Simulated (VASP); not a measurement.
A run of VASP 6.6.1 is set up as follows.

Contents of INCAR:

```
ALGO = Normal
EDIFF = 1E-7
ENCUT = 520
GGA = PE
ISIF = 2
ISMEAR = 0
LASPH = True
LCHARG = False
LREAL = False
LWAVE = False
NBANDS = 11
NELM = 80
PREC = Accurate
SIGMA = 0.05
```

The input KPOINTS:

```
k-points
0
Gamma
  10 10 10
```

Contents of POSCAR:

```
Si
1.0
    0.0000000000      2.7018729264      2.8021124120
    2.7018729264      0.0000000000      2.8021124120
    2.7018729264      2.7018729264      0.0000000000
Si
2
Direct
    0.5000000000      0.5000000000      0.5000000000
    0.7500000000      0.7500000000      0.7500000000
```

Potentials or basis: VASP PAW PBE potentials, release 64 (Si).

Launch:

```console
$ cat potpaw_PBE.64/Si/POTCAR > POTCAR
$ mpirun -np 1 vasp_std > vasp.out
```

(1) Predict the band gap on the k mesh.

(2) Estimate the pressure.

## Answers

(1) 0.42 eV, indirect (least direct gap 2.42 eV).

(2) -0.1 GPa.

Cost: the PBE single point behind this (2 atoms in its input) took 55 s of wall time on one MPI rank of Intel Xeon Platinum 8259CL (Skylake/Cascade Lake). The host was shared with other jobs.
